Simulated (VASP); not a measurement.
# SiOs (Pm-3m) in VASP: single point with r2SCAN

Aim: the single point of SiOs with r2SCAN.

Program: VASP 6.6.1. These are calculated values, not measurements. Logs are shortened: lines on timing, memory, paths and dates and some standing lists are left out, and cuts for length are marked.

## 1. The cell of the first run

Symmetry: Pm-3m, No. 221, cubic system. Conventional cell: a = 2.936 Å, b = 2.936 Å, c = 2.936 Å, α = 90.00°, β = 90.00°, γ = 90.00°. Si (site symmetry m-3m) has 8 Os at 2.54 Å and 6 Si at 2.94 Å within 3.4 Å. Within 3.4 Å of Os (site symmetry m-3m) lie 8 Si at 2.54 Å and 6 Os at 2.94 Å.

## 2. Single point, r2SCAN

The input, POSCAR:

```
SiOs
1.0
    2.9358466619      0.0000000000      0.0000000000
    0.0000000000      2.9358466619      0.0000000000
    0.0000000000      0.0000000000      2.9358466619
Si Os
1 1
Direct
    0.5000000000      0.5000000000      0.5000000000
    0.0000000000      0.0000000000      0.0000000000
```

The input, INCAR.step1:

```
ALGO = Normal
EDIFF = 1E-5
ENCUT = 550
GGA = PE
GGA_COMPAT = False
ISMEAR = -1
LASPH = True
LCHARG = False
LREAL = False
LWAVE = True
NBANDS = 17
NELM = 120
PREC = Accurate
SIGMA = 0.08
```

The input, INCAR.step2:

```
ALGO = Normal
EDIFF = 1E-6
ENCUT = 550
GGA_COMPAT = False
ISIF = 2
ISMEAR = -1
ISTART = 1
LASPH = True
LCHARG = False
LMIXTAU = True
LREAL = False
LWAVE = False
METAGGA = R2SCAN
NBANDS = 17
NELM = 120
PREC = Accurate
SIGMA = 0.08
```

The input, KPOINTS:

```
k-points
0
Gamma
  14 14 14
```

Potentials or basis: VASP PAW PBE potentials, release 64 (Si, Os_sv_GW).

Run with:

```
cat potpaw_PBE.64/Si/POTCAR potpaw_PBE.64/Os_sv_GW/POTCAR > POTCAR
cp INCAR.step1 INCAR
mpirun -np 1 vasp_std > vasp.out
cp INCAR.step2 INCAR
mpirun -np 1 vasp_std > vasp.out
```

OUTCAR:

```text
EDIFF = 1E-6
   ENCUT = 550
   ISIF = 2
   ISMEAR = -1
   ISTART = 1
   LASPH = True
   LREAL = False
   METAGGA = R2SCAN
   NELM = 120
   PREC = Accurate

 ion  position               nearest neighbor table
   1  0.500  0.500  0.500-   2 2.54   2 2.54   2 2.54   2 2.54   2 2.54   2 2.54   2 2.54   2 2.54

   2  0.000  0.000  0.000-   1 2.54   1 2.54   1 2.54   1 2.54   1 2.54   1 2.54   1 2.54   1 2.54

  LATTYP: Found a simple cubic cell.
 ALAT       =     2.9358466619

  Lattice vectors:

 A1 = (   2.9358466619,   0.0000000000,   0.0000000000)
 A2 = (   0.0000000000,   2.9358466619,   0.0000000000)
 A3 = (   0.0000000000,   0.0000000000,   2.9358466619)

Analysis of symmetry for initial positions (statically):
=====================================================================
 Subroutine PRICEL returns:
 Original cell was already a primitive cell.

 Routine SETGRP: Setting up the symmetry group for a
 simple cubic supercell.

 Subroutine GETGRP returns: Found 48 space group operations
 (whereof 48 operations were pure point group operations)
 out of a pool of 48 trial point group operations.

The static configuration has the point symmetry O_h .

Analysis of symmetry for dynamics (positions and initial velocities):
=====================================================================
 Subroutine PRICEL returns:
 Original cell was already a primitive cell.

 Routine SETGRP: Setting up the symmetry group for a
 simple cubic supercell.

 Subroutine GETGRP returns: Found 48 space group operations
 (whereof 48 operations were pure point group operations)
 out of a pool of 48 trial point group operations.

The dynamic configuration has the point symmetry O_h .

 Subroutine INISYM returns: Found 48 space group operations
 (whereof 48 operations are pure point group operations),
 and found     1 'primitive' translations

----------------------------------------------------------------------------------------

                                     Primitive cell

  volume of cell :      25.3046

  direct lattice vectors                    reciprocal lattice vectors
     2.935846662  0.000000000  0.000000000     0.340617244  0.000000000  0.000000000
     0.000000000  2.935846662  0.000000000     0.000000000  0.340617244  0.000000000
     0.000000000  0.000000000  2.935846662     0.000000000  0.000000000  0.340617244

  length of vectors
     2.935846662  2.935846662  2.935846662     0.340617244  0.340617244  0.340617244

  position of ions in fractional coordinates (direct lattice)
     0.500000000  0.500000000  0.500000000
     0.000000000  0.000000000  0.000000000

  ion indices of the primitive-cell ions
   primitive index   ion index
                 1           1
                 2           2

----------------------------------------------------------------------------------------

 KPOINTS: k-points

Automatic generation of k-mesh.
 Grid dimensions read from file:
 generate k-points for:   14   14   14

 Generating k-lattice:

  Cartesian coordinates                     Fractional coordinates (reciprocal lattice)
     0.024329803  0.000000000  0.000000000     0.071428571  0.000000000  0.000000000
     0.000000000  0.024329803  0.000000000     0.000000000  0.071428571  0.000000000
     0.000000000  0.000000000  0.024329803     0.000000000  0.000000000  0.071428571

  Length of vectors
     0.024329803  0.024329803  0.024329803

  Shift w.r.t. Gamma in fractional coordinates (k-lattice)
     0.000000000  0.000000000  0.000000000

 Subroutine IBZKPT returns following result:
 ===========================================

 Found    120 irreducible k-points:

 Following reciprocal coordinates:
            Coordinates               Weight
  0.000000  0.000000  0.000000      1.000000
  0.071429  0.000000  0.000000      6.000000
  0.142857  0.000000  0.000000      6.000000
  0.214286  0.000000  0.000000      6.000000
  0.285714  0.000000  0.000000      6.000000
  0.357143  0.000000  0.000000      6.000000
[... 16 lines left out ...]
  0.285714  0.214286  0.000000     24.000000
  0.357143  0.214286  0.000000     24.000000
 [... further k-points ...]
   k-points           NKPTS =    120   k-points in BZ     NKDIM =    120   number of bands    NBANDS=     17
   number of dos      NEDOS =    301   number of ions     NIONS =      2
   total plane-waves  NPLWV =  13824
   dimension x,y,z NGX =    24 NGY =   24 NGZ =   24
   dimension x,y,z NGXF=    48 NGYF=   48 NGZF=   48
   ions per type =               1   1
   NGX,Y,Z   is equivalent  to a cutoff of  13.59, 13.59, 13.59 a.u.
   NGXF,Y,Z  is equivalent  to a cutoff of  27.18, 27.18, 27.18 a.u.
 SYSTEM =  unknown system
   PREC   = accura    normal or accurate (medium, high low for compatibility)
   ISTART =      1    job   : 0-new  1-cont  2-samecut
   ICHARG =      0    charge: 1-file 2-atom 10-const
   ISPIN  =      1    spin polarized calculation?
   LNONCOLLINEAR =      F non collinear calculations
   LSORBIT =      F    spin-orbit coupling
   LASPH  =      T    aspherical Exc in radial PAW
   ENCUT  =  550.0 eV  40.42 Ry    6.36 a.u.   5.61  5.61  5.61*2*pi/ulx,y,z
   NELM   =    120;   NELMIN=  2; NELMDL=  0     # of ELM steps
   EDIFF  = 0.1E-05   stopping-criterion for ELM
   LREAL  =      F    real-space projection
   EDIFFG = 0.1E-04   stopping-criterion for IOM
   NSW    =      0    number of steps for IOM
   IBRION =     -1    ionic relax: 0-MD 1-quasi-New 2-CG
   NFREE  =      0    steps in history (QN), initial steepest desc. (CG)
   ISIF   =      2    stress and relaxation
   ISYM   =      2    0-nonsym 1-usesym 2-fastsym
   POTIM  = 0.5000    time-step for ionic-motion
   TEBEG  =    0.0;   TEEND  =   0.0 temperature during run
   PSTRESS=    0.0 pullay stress
   NELECT =      20.0000    total number of electrons
   NUPDOWN=      -1.0000    fix difference up-down
   EMIN   =  10.00;   EMAX   =-10.00  energy-range for DOS
   EFERMI =   0.00;   METHOD = LEGACY
   ISMEAR =    -1;   SIGMA  =   0.08  broadening in eV -4-tet -1-fermi 0-gaus
   EFERMI_NEDOS =   21; number of points for ismear=-14 and -15
   IALGO  =     38    algorithm
   IMIX   =      4    mixing-type and parameters
     AMIX     =   0.40;   BMIX     =  1.00
     AMIX_MAG =   1.60;   BMIX_MAG =  1.00
  volume/ion in A,a.u.               =      12.65        85.38
  Fermi-wavevector in a.u.,A,eV,Ry     =   1.513624  2.860335 31.171749  2.291059
  Thomas-Fermi vector in A             =   2.623391
   LORBIT       =      0    0 simple, 1 ext, 2 COOP (PROOUT), +10 PAW based schemes
   METAGGA = R2SCAN    functional components
   LHFCALC =     F    Hartree Fock is set to
   AEXX    =    0.0000 exact exchange contribution
   IVDW    =     0    specifies the selected vdW correction
   LEPSILON=     F    determine dielectric tensor
   LRPA    =     F    only Hartree local field effects (RPA)
 non-spin polarized calculation
  energy-cutoff  :      550.00
  volume of cell :       25.30
 maximum number of plane-waves:       768
 NGX is ok and might be reduce to    24
   NGX = 11   NGY = 11   NGZ = 11

 number of electron      19.9999998 magnetization

 Free energy of the ion-electron system (eV)
  ---------------------------------------------------
  ext. energy  EPLUGINS =         0.00000000
  ---------------------------------------------------
  free energy    TOTEN  =       -63.55098471 eV

  energy without entropy =      -63.54475880  energy(sigma->0) =      -63.54787175

 E-fermi :  13.7647     XC(G=0): -14.6924

 val. band max:       13.7050284872   @ k =   0.4286   0.4286   0.3571
 cond. band min:      13.7833548415   @ k =   0.5000   0.4286   0.3571
 fundamental gap:      0.0783263542
 Fermi energy:        13.7646539192

 k-point     1 :       0.0000    0.0000    0.0000
  band No.  band energies     occupation
      1     -74.6354      2.00000
      2     -33.3660      2.00000
      3     -33.3660      2.00000
      4     -33.3660      2.00000
      5      -1.2374      2.00000
      6       7.8271      2.00000
[... 9 lines left out ...]
     16      24.0866      0.00000
     17      32.5806      0.00000

 k-point     2 :       0.0714    0.0000    0.0000
  band No.  band energies     occupation
      1     -74.6348      2.00000
      2     -33.3815      2.00000
      3     -33.3648      2.00000
      4     -33.3648      2.00000
      5      -1.1239      2.00000
      6       7.8357      2.00000
[... 9 lines left out ...]
     16      24.7246      0.00000
     17      32.1617      0.00000

 k-point     3 :       0.1429    0.0000    0.0000
  band No.  band energies     occupation
      1     -74.6330      2.00000
      2     -33.4242      2.00000
      3     -33.3610      2.00000
      4     -33.3610      2.00000
      5      -0.7881      2.00000
      6       7.7955      2.00000
[... 9 lines left out ...]
     16      26.3409      0.00000
     17      30.9226      0.00000

 k-point     4 :       0.2143    0.0000    0.0000
  band No.  band energies     occupation
      1     -74.6304      2.00000
      2     -33.4856      2.00000
      3     -33.3557      2.00000
      4     -33.3557      2.00000
      5      -0.2444      2.00000
      6       7.5263      2.00000
[... 9 lines left out ...]
     16      28.4048      0.00000
     17      29.3645      0.00000

 k-point     5 :       0.2857    0.0000    0.0000
  band No.  band energies     occupation
      1     -74.6275      2.00000
      2     -33.5531      2.00000
      3     -33.3496      2.00000
      4     -33.3496      2.00000
      5       0.4867      2.00000
      6       6.8716      2.00000
[... 9 lines left out ...]
     16      27.7699      0.00000
     17      27.7699      0.00000

 k-point     6 :       0.3571    0.0000    0.0000
  band No.  band energies     occupation
      1     -74.6246      2.00000
      2     -33.6130      2.00000
      3     -33.3437      2.00000
      4     -33.3437      2.00000
      5       1.3805      2.00000
      6       5.8819      2.00000
[... 9 lines left out ...]
     16      26.2263      0.00000
     17      26.2263      0.00000

 k-point     7 :       0.4286    0.0000    0.0000
  band No.  band energies     occupation
      1     -74.6229      2.00000
      2     -33.6548      2.00000
      3     -33.3401      2.00000
      4     -33.3401      2.00000
      5       2.4080      2.00000
      6       4.7288      2.00000
[... 9 lines left out ...]
     16      24.7714      0.00000
     17      24.7714      0.00000

 k-point     8 :       0.5000    0.0000    0.0000
  band No.  band energies     occupation
      1     -74.6225      2.00000
      2     -33.6698      2.00000
      3     -33.3392      2.00000
      4     -33.3392      2.00000
      5       3.4499      2.00000
      6       3.6343      2.00000
[... 9 lines left out ...]
     16      23.6901      0.00000
     17      24.2079      0.00000
[... 203 lines left out ...]
      1     -74.6224      2.00000
      2     -33.6063      2.00000
      3     -33.4001      2.00000
      4     -33.3392      2.00000
      5       1.7117      2.00000
      6       6.0397      2.00000
[... 9 lines left out ...]
     16      25.8777      0.00000
     17      26.3226      0.00000

 k-point    20 :       0.4286    0.1429    0.0000
  band No.  band energies     occupation
      1     -74.6204      2.00000
      2     -33.6472      2.00000
      3     -33.3960      2.00000
      4     -33.3351      2.00000
      5       2.6615      2.00000
      6       4.9619      2.00000
[... 9 lines left out ...]
     16      24.8408      0.00000
     17      26.3993      0.00000

 k-point    21 :       0.5000    0.1429    0.0000
  band No.  band energies     occupation
      1     -74.6199      2.00000
      2     -33.6620      2.00000
      3     -33.3947      2.00000
      4     -33.3338      2.00000
      5       3.4280      2.00000
      6       4.1461      2.00000
[... 9 lines left out ...]
     16      24.2840      0.00000
     17      26.4001      0.00000

 k-point    22 :       0.2143    0.2143    0.0000
  band No.  band energies     occupation
      1     -74.6252      2.00000
      2     -33.4763      2.00000
      3     -33.4690      2.00000
      4     -33.3453      2.00000
      5       0.6609      2.00000
      6       7.6762      2.00000
[... 9 lines left out ...]
     16      26.7303      0.00000
     17      27.5227      0.00000

 k-point    23 :       0.2857    0.2143    0.0000
  band No.  band energies     occupation
      1     -74.6223      2.00000
      2     -33.5394      2.00000
      3     -33.4654      2.00000
      4     -33.3390      2.00000
      5       1.3099      2.00000
      6       7.0597      2.00000
[... 9 lines left out ...]
     16      26.6733      0.00000
     17      27.4297      0.00000

 k-point    24 :       0.3571    0.2143    0.0000
  band No.  band energies     occupation
      1     -74.6197      2.00000
      2     -33.5987      2.00000
      3     -33.4591      2.00000
      4     -33.3336      2.00000
      5       2.0763      2.00000
      6       6.1883      2.00000
[... 9 lines left out ...]
     16      26.0808      0.00000
     17      27.8399      0.00000

 [... further k-points ...]

------------------------ aborting loop because EDIFF is reached ----------------------------------------

  FORCE on cell =-STRESS in cart. coord.  units (eV):
  Direction    XX          YY          ZZ          XY          YZ          ZX
  --------------------------------------------------------------------------------------
  -------------------------------------------------------------------------------------
  Total       -0.1805531     -0.1805531     -0.1805531     -0.0000000     -0.0000000     -0.0000000
  in kB      -11.4318183    -11.4318183    -11.4318183     -0.0000000     -0.0000000     -0.0000000
  external PRESSURE =     -11.4318183 kB  Pullay stress =       0.0000000 kB

 VOLUME and BASIS-vectors are now :
 -----------------------------------------------------------------------------
  energy-cutoff  :      550.00
  volume of cell :       25.30
      direct lattice vectors                 reciprocal lattice vectors
     2.935846662  0.000000000  0.000000000     0.340617244  0.000000000  0.000000000
     0.000000000  2.935846662  0.000000000     0.000000000  0.340617244  0.000000000
     0.000000000  0.000000000  2.935846662     0.000000000  0.000000000  0.340617244

 POSITION                                       TOTAL-FORCE (eV/Angst)
 -----------------------------------------------------------------------------------
      1.46792      1.46792      1.46792         0.000000      0.000000      0.000000
      0.00000      0.00000      0.00000         0.000000      0.000000      0.000000
 -----------------------------------------------------------------------------------
    total drift:                                0.000000      0.000000      0.000000

  FREE ENERGIE OF THE ION-ELECTRON SYSTEM (eV)
  ---------------------------------------------------
  free  energy   TOTEN  =       -63.5509847062 eV

  energy  without entropy=      -63.5447588002  energy(sigma->0) =      -63.54787175
```

Wall time 1.8 min (1 thread of Intel Xeon Platinum 8259CL at 2.50GHz (Skylake/Cascade Lake), shared host); peak memory 0.19 GiB.

What came out:

- Free energy: -63.5510 eV
- Pressure: -1.1 GPa
- Band gap on the k mesh: zero (bands 10 and 11 overlap by 2.07 eV)

Levels at points of the mesh, in eV from the Fermi level:
```tsv
k point	band 6	band 7	band 8	band 9	band 10	band 11	band 12	band 13	band 14	band 15
(0.00, 0.00, 0.00)	-5.94	-5.94	-0.75	-0.75	-0.75	2.24	2.24	2.24	10.30	10.30
(0.50, 0.00, 0.00)	-10.13	-4.76	-3.87	-3.87	-0.29	1.77	5.06	9.19	9.19	9.93
(0.50, 0.50, 0.00)	-5.78	-5.07	-5.07	-2.82	-2.82	1.54	3.92	4.32	5.83	12.95
(0.50, 0.50, 0.50)	-8.18	-8.18	-3.56	1.70	1.70	2.17	2.17	2.17	7.91	7.91
```

Caveat: the PAW data sets were made with another functional, which shifts forces and pressure a little; spin-orbit coupling is left out, which moves the levels of the heavy elements.
